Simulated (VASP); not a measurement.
CoPd: single point with PBEsol

CoPd:

```
CELL_PARAMETERS angstrom
1.31846 0.76121 4.20626
-1.31846 0.76121 4.20626
0.00000 -1.52242 4.20626
ATOMIC_POSITIONS crystal
Co 0.00000 0.00000 0.00000
Pd 0.50000 0.50000 0.50000
```

```
Program                : VASP 6.6.1
Task                   : single point
Functional             : PBEsol
Potentials or basis    : VASP PAW PBE potentials, release 64 (Co, Pd)
Cutoff                 : 520 eV
k mesh                 : 12 × 12 × 12
Occupations            : fermi-dirac, width 0.1 eV
Spin                   : collinear spin, ferromagnetic start
Starting moments       : [3.2, 0.0] μB
Dipole correction      : no
Further INCAR settings : ALGO = Normal; EDIFF = 1e-06; NBANDS = 20
```

| Quantity | Value |
| --- | --- |
| Pressure | 1.4 GPa |
| Net moment | 2.11 μB per cell |
| Site moments | Co +1.86; Pd +0.26 μB |
| Valence electrons inside the program's atomic spheres | Co 8.07; Pd 9.71 |

Stress tensor (GPa, compression positive):
```
0.93 0.00 0.00
0.00 0.93 0.00
0.00 0.00 2.33
```

Levels at points of the mesh, in eV from the Fermi level:
Spin up:
| k point | band 8 | band 9 | band 10 | band 11 | band 12 | band 13 | band 14 | band 15 |
| --- | --- | --- | --- | --- | --- | --- | --- | --- |
| (0.00, 0.00, 0.00) | -1.76 | -1.76 | -0.75 | -0.75 | 0.21 | 6.81 | 17.22 | 19.48 |
| (0.50, 0.00, 0.00) | -2.12 | -1.04 | -0.23 | 2.12 | 3.22 | 7.86 | 9.80 | 13.26 |
| (0.50, 0.50, 0.00) | -0.72 | -0.48 | -0.19 | -0.11 | 2.60 | 6.31 | 10.08 | 13.08 |
| (0.50, 0.50, 0.50) | -2.48 | -1.81 | -1.81 | -1.63 | -1.63 | 13.60 | 16.08 | 17.90 |
Spin down:
```csv
k point,band 4,band 5,band 6,band 7,band 8,band 9,band 10,band 11,band 12,band 13
"(0.00, 0.00, 0.00)",-3.38,-2.01,-2.01,-1.54,-0.27,-0.27,0.25,0.75,0.75,7.38
"(0.50, 0.00, 0.00)",-2.93,-2.10,-2.08,-1.12,-0.15,0.00,0.95,3.13,3.39,8.41
"(0.50, 0.50, 0.00)",-2.67,-1.56,-0.10,-0.03,0.59,0.77,0.90,1.03,2.65,6.93
"(0.50, 0.50, 0.50)",-3.25,-3.25,-1.41,-1.41,-1.38,-0.70,-0.70,0.21,0.21,13.95
```

Wall time 5.4 min on 1 thread of AMD EPYC 9R45 96-Core Processor (Zen 5), with other jobs on the host, peak memory 0.32 GiB.

Caveat: the PAW data sets were made with another functional, which shifts forces and pressure a little.
